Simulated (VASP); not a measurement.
# RuF5 (P-62m) in VASP: notebook

The runs below take RuF5 through single point, with PBE.

All numbers are computed with VASP 6.6.1; they aren't measurements. Logs are shortened: lines on timing, memory, paths and dates and some standing lists are left out, and cuts for length are marked.

## Step 1: The cell of the first run

Symmetry: P-62m, No. 189, hexagonal system. The conventional cell has a = 4.947 Å, b = 4.947 Å, c = 3.177 Å, α = 90.00°, β = 90.00°, γ = 120.00°. Within 2.7 Å of Ru (site symmetry -62m) lie 6 F at 2.05 Å. F (site symmetry -6) has 11 F at 2.44 to 3.18 Å and 3 Ru at 2.86 Å within 3.2 Å. F (site symmetry m2m) has 2 Ru at 2.05 Å and 6 F at 2.24 to 2.44 Å within 2.7 Å.

The cell was generated, and may not be a known phase.

## Step 2: Single point, PBE, collinear spin, ferromagnetic start

Contents of INCAR:

```
SYSTEM = RuF5
  PREC = Accurate
  ENCUT = 600
  EDIFF = 1E-6
  ISMEAR = 0
  SIGMA = 0.15
  LREAL = .False.
  LASPH = .True.
  NELM = 200
  ALGO = Normal
  ISIF = 2
  LWAVE = .False.
  LCHARG = .False.
  ISPIN = 2
  MAGMOM = 1 0 0 0 0 0
  LORBIT = 11
  LMAXMIX = 4
  GGA = PE
  NBANDS = 38
  GGA_COMPAT = .False.
```

Contents of KPOINTS:

```
regular mesh
0
Gamma
  3 3 3
  0 0 0
```

Contents of POSCAR:

```
RuF5
1.0
    4.9474401621     -0.0000000029      0.0000000000
   -2.4737200785      4.2846088655      0.0000000000
    0.0000000000      0.0000000000      3.1772163703
Ru F
1 5
Direct
    0.0000000000      0.0000000000      0.5000000000
    0.3333333333      0.6666666667      0.5000000000
    0.0000000000      0.7381183723      0.0000000000
    0.7381183723      0.0000000000      0.0000000000
    0.2618816277      0.2618816277      0.0000000000
    0.6666666667      0.3333333333      0.5000000000
```

Potentials or basis: VASP PAW PBE potentials, release 64 (Ru_pv, F).

Started as:

```sh
$ cat potpaw_PBE.64/Ru_pv/POTCAR potpaw_PBE.64/F/POTCAR > POTCAR
$ mpirun -np 1 vasp_std > vasp.out
```

OUTCAR:

```text
SYSTEM = RuF5
   PREC = Accurate
   ENCUT = 600
   EDIFF = 1E-6
   ISMEAR = 0
   LREAL = .False.
   LASPH = .True.
   NELM = 200
   ISIF = 2
   ISPIN = 2
   LORBIT = 11
   GGA = PE

 ion  position               nearest neighbor table
   1  0.000  0.000  0.500-   3 2.05   3 2.05   5 2.05   5 2.05   4 2.05   4 2.05
   2  0.333  0.667  0.500-
   3  0.000  0.738  0.000-   1 2.05   1 2.05
   4  0.738  0.000  0.000-   1 2.05   1 2.05
   5  0.262  0.262  0.000-   1 2.05   1 2.05
   6  0.667  0.333  0.500-

  LATTYP: Found a hexagonal cell.
 ALAT       =     4.9474401621
 C/A-ratio  =     0.6421939965

  Lattice vectors:

 A1 = (   4.9474401621,  -0.0000000029,   0.0000000000)
 A2 = (  -2.4737200785,   4.2846088655,   0.0000000000)
 A3 = (   0.0000000000,   0.0000000000,   3.1772163703)

Analysis of symmetry for initial positions (statically):
=====================================================================
 Subroutine PRICEL returns:
 Original cell was already a primitive cell.

 Routine SETGRP: Setting up the symmetry group for a
 hexagonal supercell.

 Subroutine GETGRP returns: Found 12 space group operations
 (whereof 12 operations were pure point group operations)
 out of a pool of 24 trial point group operations.

The static configuration has the point symmetry D_3h.

Analysis of symmetry for dynamics (positions and initial velocities):
=====================================================================
 Subroutine PRICEL returns:
 Original cell was already a primitive cell.

 Routine SETGRP: Setting up the symmetry group for a
 hexagonal supercell.

 Subroutine GETGRP returns: Found 12 space group operations
 (whereof 12 operations were pure point group operations)
 out of a pool of 24 trial point group operations.

The dynamic configuration has the point symmetry D_3h.

Analysis of structural, dynamic, and magnetic symmetry:
=====================================================================
 Subroutine PRICEL returns:
 Original cell was already a primitive cell.

 Routine SETGRP: Setting up the symmetry group for a
 hexagonal supercell.

 Subroutine GETGRP returns: Found 12 space group operations
 (whereof 12 operations were pure point group operations)
 out of a pool of 24 trial point group operations.

The overall configuration has the point symmetry D_3h.

 Subroutine INISYM returns: Found 12 space group operations
 (whereof 12 operations are pure point group operations),
 and found     1 'primitive' translations

----------------------------------------------------------------------------------------

                                     Primitive cell

  volume of cell :      67.3501

  direct lattice vectors                    reciprocal lattice vectors
     4.947440162 -0.000000003  0.000000000     0.202124729  0.116696766  0.000000000
    -2.473720078  4.284608866  0.000000000     0.000000000  0.233393533  0.000000000
     0.000000000  0.000000000  3.177216370     0.000000000  0.000000000  0.314740919

  length of vectors
     4.947440162  4.947440162  3.177216370     0.233393533  0.233393533  0.314740919

  position of ions in fractional coordinates (direct lattice)
     0.000000000  0.000000000  0.500000000
     0.333333333  0.666666667  0.500000000
     0.000000000  0.738118372  0.000000000
     0.738118372  0.000000000  0.000000000
     0.261881628  0.261881628  0.000000000
     0.666666667  0.333333333  0.500000000

  ion indices of the primitive-cell ions
   primitive index   ion index
                 1           1
                 2           2
                 3           3
                 4           4
                 5           5
                 6           6

----------------------------------------------------------------------------------------

 KPOINTS: regular mesh

Automatic generation of k-mesh.
 Grid dimensions read from file:
 generate k-points for:    3    3    3

 Generating k-lattice:

  Cartesian coordinates                     Fractional coordinates (reciprocal lattice)
     0.067374910  0.038898922  0.000000000     0.333333333  0.000000000  0.000000000
     0.000000000  0.077797844  0.000000000     0.000000000  0.333333333  0.000000000
     0.000000000  0.000000000  0.104913640     0.000000000  0.000000000  0.333333333

  Length of vectors
     0.077797844  0.077797844  0.104913640

  Shift w.r.t. Gamma in fractional coordinates (k-lattice)
     0.000000000  0.000000000  0.000000000

 Subroutine IBZKPT returns following result:
 ===========================================

 Found      6 irreducible k-points:

 Following reciprocal coordinates:
            Coordinates               Weight
  0.000000  0.000000  0.000000      1.000000
  0.333333  0.000000  0.000000      6.000000
  0.333333  0.333333  0.000000      2.000000
  0.000000  0.000000  0.333333      2.000000
  0.333333  0.000000  0.333333     12.000000
  0.333333  0.333333  0.333333      4.000000
   k-points           NKPTS =      6   k-points in BZ     NKDIM =      6   number of bands    NBANDS=     38
   number of dos      NEDOS =    301   number of ions     NIONS =      6
   total plane-waves  NPLWV =  44800
   dimension x,y,z NGX =    40 NGY =   40 NGZ =   28
   dimension x,y,z NGXF=    80 NGYF=   80 NGZF=   56
   ions per type =               1   5
   NGX,Y,Z   is equivalent  to a cutoff of  13.44, 13.44, 14.65 a.u.
   NGXF,Y,Z  is equivalent  to a cutoff of  26.88, 26.88, 29.30 a.u.
 SYSTEM =  RuF5
   PREC   = accura    normal or accurate (medium, high low for compatibility)
   ISTART =      0    job   : 0-new  1-cont  2-samecut
   ICHARG =      2    charge: 1-file 2-atom 10-const
   ISPIN  =      2    spin polarized calculation?
   LNONCOLLINEAR =      F non collinear calculations
   LSORBIT =      F    spin-orbit coupling
   LASPH  =      T    aspherical Exc in radial PAW
   ENCUT  =  600.0 eV  44.10 Ry    6.64 a.u.   9.88  9.88  6.35*2*pi/ulx,y,z
   NELM   =    200;   NELMIN=  2; NELMDL= -5     # of ELM steps
   EDIFF  = 0.1E-05   stopping-criterion for ELM
   LREAL  =      F    real-space projection
   EDIFFG = 0.1E-04   stopping-criterion for IOM
   NSW    =      0    number of steps for IOM
   IBRION =     -1    ionic relax: 0-MD 1-quasi-New 2-CG
   NFREE  =      0    steps in history (QN), initial steepest desc. (CG)
   ISIF   =      2    stress and relaxation
   ISYM   =      2    0-nonsym 1-usesym 2-fastsym
   POTIM  = 0.5000    time-step for ionic-motion
   TEBEG  =    0.0;   TEEND  =   0.0 temperature during run
   PSTRESS=    0.0 pullay stress
   NELECT =      49.0000    total number of electrons
   NUPDOWN=      -1.0000    fix difference up-down
   EMIN   =  10.00;   EMAX   =-10.00  energy-range for DOS
   EFERMI =   0.00;   METHOD = LEGACY
   ISMEAR =     0;   SIGMA  =   0.15  broadening in eV -4-tet -1-fermi 0-gaus
   EFERMI_NEDOS =   21; number of points for ismear=-14 and -15
   IALGO  =     38    algorithm
   IMIX   =      4    mixing-type and parameters
     AMIX     =   0.40;   BMIX     =  1.00
     AMIX_MAG =   1.60;   BMIX_MAG =  1.00
  volume/ion in A,a.u.               =      11.23        75.75
  Fermi-wavevector in a.u.,A,eV,Ry     =   1.472405  2.782442 29.497120  2.167977
  Thomas-Fermi vector in A             =   2.587424
   LORBIT       =     11    0 simple, 1 ext, 2 COOP (PROOUT), +10 PAW based schemes
   GGA     = PE    functional components
   LHFCALC =     F    Hartree Fock is set to
   AEXX    =    0.0000 exact exchange contribution
   IVDW    =     0    specifies the selected vdW correction
   LEPSILON=     F    determine dielectric tensor
   LRPA    =     F    only Hartree local field effects (RPA)
 spin polarized calculation
 Gauss-broadening in eV      SIGMA  =   0.15
  energy-cutoff  :      600.00
  volume of cell :       67.35
 maximum number of plane-waves:      2263
 NGX is ok and might be reduce to    40
   NGX = 19   NGY = 19   NGZ = 13

 number of electron      49.0000007 magnetization       3.0000347

 Free energy of the ion-electron system (eV)
  ---------------------------------------------------
  ext. energy  EPLUGINS =         0.00000000
  ---------------------------------------------------
  free energy    TOTEN  =       -22.06931504 eV

  energy without entropy =      -22.02975159  energy(sigma->0) =      -22.04953332

 E-fermi :   0.8566     XC(G=0): -10.5551

 val. band max:        0.8307370525   @ k =   0.0000   0.0000   0.3333
 cond. band min:       0.9063164530   @ k =   0.3333   0.3333   0.0000
 fundamental gap:      0.0755794005
 Fermi energy:         0.8565742144

 spin component 1

 k-point     1 :       0.0000    0.0000    0.0000
  band No.  band energies     occupation
      1     -44.2753      1.00000
      2     -43.9675      1.00000
      3     -43.9675      1.00000
      4     -23.2072      1.00000
      5     -21.8315      1.00000
      6     -21.8315      1.00000
[... 223 lines left out ...]
     35      17.0595      0.00000
     36      18.8141      0.00000
 Fermi energy:         0.8565742144

 spin component 2

 k-point     1 :       0.0000    0.0000    0.0000
  band No.  band energies     occupation
      1     -43.1386      1.00000
      2     -42.4527      1.00000
      3     -42.4527      1.00000
      4     -23.0574      1.00000
      5     -21.6939      1.00000
      6     -21.6939      1.00000
[... 223 lines left out ...]
     35      17.2722      0.00000
     36      19.1113      0.00000
 [bands above 36 left out]

------------------------ aborting loop because EDIFF is reached ----------------------------------------

  FORCE on cell =-STRESS in cart. coord.  units (eV):
  Direction    XX          YY          ZZ          XY          YZ          ZX
  --------------------------------------------------------------------------------------
  -------------------------------------------------------------------------------------
  Total       -0.1309666     -0.1309666      0.2475196     -0.0000000     -0.0000000      0.0000000
  in kB       -3.1155346     -3.1155346      5.8881880     -0.0000000     -0.0000000      0.0000000
  external PRESSURE =      -0.1142938 kB  Pullay stress =       0.0000000 kB

 VOLUME and BASIS-vectors are now :
 -----------------------------------------------------------------------------
  energy-cutoff  :      600.00
  volume of cell :       67.35
      direct lattice vectors                 reciprocal lattice vectors
     4.947440162 -0.000000003  0.000000000     0.202124729  0.116696766  0.000000000
    -2.473720078  4.284608866  0.000000000     0.000000000  0.233393533  0.000000000
     0.000000000  0.000000000  3.177216370     0.000000000  0.000000000  0.314740919

 POSITION                                       TOTAL-FORCE (eV/Angst)
 -----------------------------------------------------------------------------------
      0.00000      0.00000      1.58861         0.000000     -0.000000      0.000000
      0.00000      2.85641      1.58861         0.000000      0.000000      0.000000
     -1.82590      3.16255      0.00000         0.033133     -0.057389     -0.000000
      3.65180     -0.00000      0.00000        -0.066267      0.000000     -0.000000
      0.64782      1.12206      0.00000         0.033133      0.057389      0.000000
      2.47372      1.42820      1.58861         0.000000      0.000000      0.000000
 -----------------------------------------------------------------------------------
    total drift:                                0.000000      0.000000      0.000000

  FREE ENERGIE OF THE ION-ELECTRON SYSTEM (eV)
  ---------------------------------------------------
  free  energy   TOTEN  =       -22.0693150448 eV

  energy  without entropy=      -22.0297515889  energy(sigma->0) =      -22.04953332

 total charge

# of ion       s       p       d       tot
------------------------------------------
    1        0.252   6.206   5.432  11.890
    2        1.749   4.171   0.000   5.920
    3        1.758   4.242   0.000   6.000
    4        1.758   4.242   0.000   6.000
    5        1.758   4.242   0.000   6.000
    6        1.749   4.171   0.000   5.920
--------------------------------------------------
tot          9.024  27.274   5.432  41.730

 magnetization (x)

# of ion       s       p       d       tot
------------------------------------------
    1        0.024   0.011   1.696   1.730
    2        0.003   0.446   0.000   0.448
    3        0.001   0.065   0.000   0.066
    4        0.001   0.065   0.000   0.066
    5        0.001   0.065   0.000   0.066
    6        0.003   0.446   0.000   0.448
--------------------------------------------------
tot          0.032   1.097   1.696   2.825
```

Wall time 68 s (1 thread of Intel Xeon 8481C, shared host); peak memory 0.24 GiB.

Results:

```yaml
Free_energy: -22.0693 eV
Pressure: 0.0 GPa
Largest_force: 0.066 eV/Å
Band_gap_on_the_k_mesh: zero (filled and empty bands overlap)
Net_moment: 3.00 μB per cell
Site_moments: Ru +1.73; F +0.45, +0.07 (each value once) μB
Valence_electrons_inside_the_program's_atomic_spheres: Ru 11.89; F 5.92, 6.00 (each value once)
```

Forces on the atoms (eV/Å):
```
Ru   0.000  0.000  0.000
F    0.000  0.000  0.000
F    0.033 -0.057  0.000
F   -0.066  0.000  0.000
F    0.033  0.057  0.000
F    0.000  0.000  0.000
```

Caveat: the k points lie up to 0.66 Å⁻¹ apart.

## Step 3: Single point, PBE, collinear spin, ferromagnetic start

This run uses another cell than the first one, of 11.09 Å³/atom.

Contents of INCAR:

```
  ALGO = Normal
  EDIFF = 1E-6
  ENCUT = 600
  GGA = PE
  GGA_COMPAT = F
  ISIF = 2
  ISMEAR = 0
  ISPIN = 2
  LASPH = T
  LCHARG = F
  LMAXMIX = 4
  LORBIT = 11
  LREAL = F
  LWAVE = F
  MAGMOM = 1 0 0 0 0 0
  NBANDS = 38
  NELM = 200
  PREC = Accurate
  SIGMA = 0.15
```

Contents of KPOINTS:

```
k-points
0
Gamma
  3 3 3
```

Contents of POSCAR:

```
RuF5
1.0
    4.9051253416      0.0000000000      0.0000000000
   -2.4525626708      4.2479631545      0.0000000000
    0.0000000000      0.0000000000      3.1937515955
Ru F
1 5
Direct
    0.0000000000      0.0000000000      0.0000000000
    0.7364956097      0.0000000000      0.5000000000
    0.0000000000      0.7364956097      0.5000000000
    0.2635043903      0.2635043903      0.5000000000
    0.3333333333      0.6666666667      0.0000000000
    0.6666666667      0.3333333333      0.0000000000
```

Potentials or basis: VASP PAW PBE potentials, release 64 (Ru_pv, F).

Started as:

```sh
$ cat potpaw_PBE.64/Ru_pv/POTCAR potpaw_PBE.64/F/POTCAR > POTCAR
$ mpirun -np 1 vasp_std > vasp.out
```

OUTCAR:

```text
EDIFF = 1E-6
   ENCUT = 600
   GGA = PE
   ISIF = 2
   ISMEAR = 0
   ISPIN = 2
   LASPH = T
   LORBIT = 11
   LREAL = F
   NELM = 200
   PREC = Accurate

 ion  position               nearest neighbor table
   1  0.000  0.000  0.000-   3 2.05   4 2.05   3 2.05   4 2.05   2 2.05   2 2.05
   2  0.736  0.000  0.500-   1 2.05   1 2.05
   3  0.000  0.736  0.500-   1 2.05   1 2.05
   4  0.264  0.264  0.500-   1 2.05   1 2.05
   5  0.333  0.667  0.000-
   6  0.667  0.333  0.000-

[... 687 lines left out ...]

 POSITION                                       TOTAL-FORCE (eV/Angst)
 -----------------------------------------------------------------------------------
      0.00000      0.00000      0.00000         0.000000     -0.000000      0.000000
      3.61260      0.00000      1.59688        -0.065364     -0.000000     -0.000000
     -1.80630      3.12861      1.59688         0.032682     -0.056606      0.000000
      0.64626      1.11936      1.59688         0.032682      0.056606      0.000000
     -0.00000      2.83198      0.00000         0.000000     -0.000000      0.000000
      2.45256      1.41599      0.00000         0.000000     -0.000000      0.000000
 -----------------------------------------------------------------------------------
    total drift:                                0.000000      0.000000     -0.000000

  FREE ENERGIE OF THE ION-ELECTRON SYSTEM (eV)
  ---------------------------------------------------
  free  energy   TOTEN  =       -22.0689415314 eV

  energy  without entropy=      -22.0316561033  energy(sigma->0) =      -22.05029882

 total charge

# of ion       s       p       d       tot
------------------------------------------
    1        0.250   6.203   5.425  11.878
    2        1.758   4.241   0.000   5.999
    3        1.758   4.241   0.000   5.999
    4        1.758   4.241   0.000   5.999
    5        1.749   4.173   0.000   5.922
    6        1.749   4.173   0.000   5.922
--------------------------------------------------
tot          9.023  27.272   5.425  41.720

 magnetization (x)

# of ion       s       p       d       tot
------------------------------------------
    1        0.024   0.011   1.714   1.748
    2        0.001   0.064   0.000   0.065
    3        0.001   0.064   0.000   0.065
    4        0.001   0.064   0.000   0.065
    5        0.003   0.441   0.000   0.443
    6        0.003   0.441   0.000   0.443
--------------------------------------------------
tot          0.032   1.084   1.714   2.830
```

Wall time 74 s (1 thread of Intel Xeon 8481C, shared host); peak memory 0.24 GiB.

Results:

| Property | Result |
| --- | --- |
| Free energy | -22.0689 eV |
| Pressure | 0.0 GPa |
| Largest force | 0.065 eV/Å |
| Band gap on the k mesh | zero (filled and empty bands overlap) |
| Net moment | 3.00 μB per cell |
| Site moments | Ru +1.75; F +0.07, +0.44 (each value once) μB |
| Valence electrons inside the program's atomic spheres | Ru 11.88; F 6.00, 5.92 (each value once) |

Forces in eV/Å, atoms in the order of the input:
```
Ru   0.000  0.000  0.000
F   -0.065  0.000  0.000
F    0.033 -0.057  0.000
F    0.033  0.057  0.000
F    0.000  0.000  0.000
F    0.000  0.000  0.000
```

Levels at points of the mesh, in eV from the Fermi level:
Spin up:
```csv
k point,band 24,band 25,band 26,band 27,band 28,band 29
"(0.00, 0.00, 0.00)",-0.76,-0.63,-0.63,0.84,0.84,6.76
```
Spin down:
```csv
k point,band 19,band 20,band 21,band 22,band 23,band 24,band 25,band 26,band 27,band 28
"(0.00, 0.00, 0.00)",-1.25,-0.36,-0.36,-0.23,-0.17,0.38,0.64,0.64,1.51,1.51
```

Caveat: the k points lie up to 0.66 Å⁻¹ apart.

The gap in the log of VASP goes by the Fermi energy; the results here count the filled bands.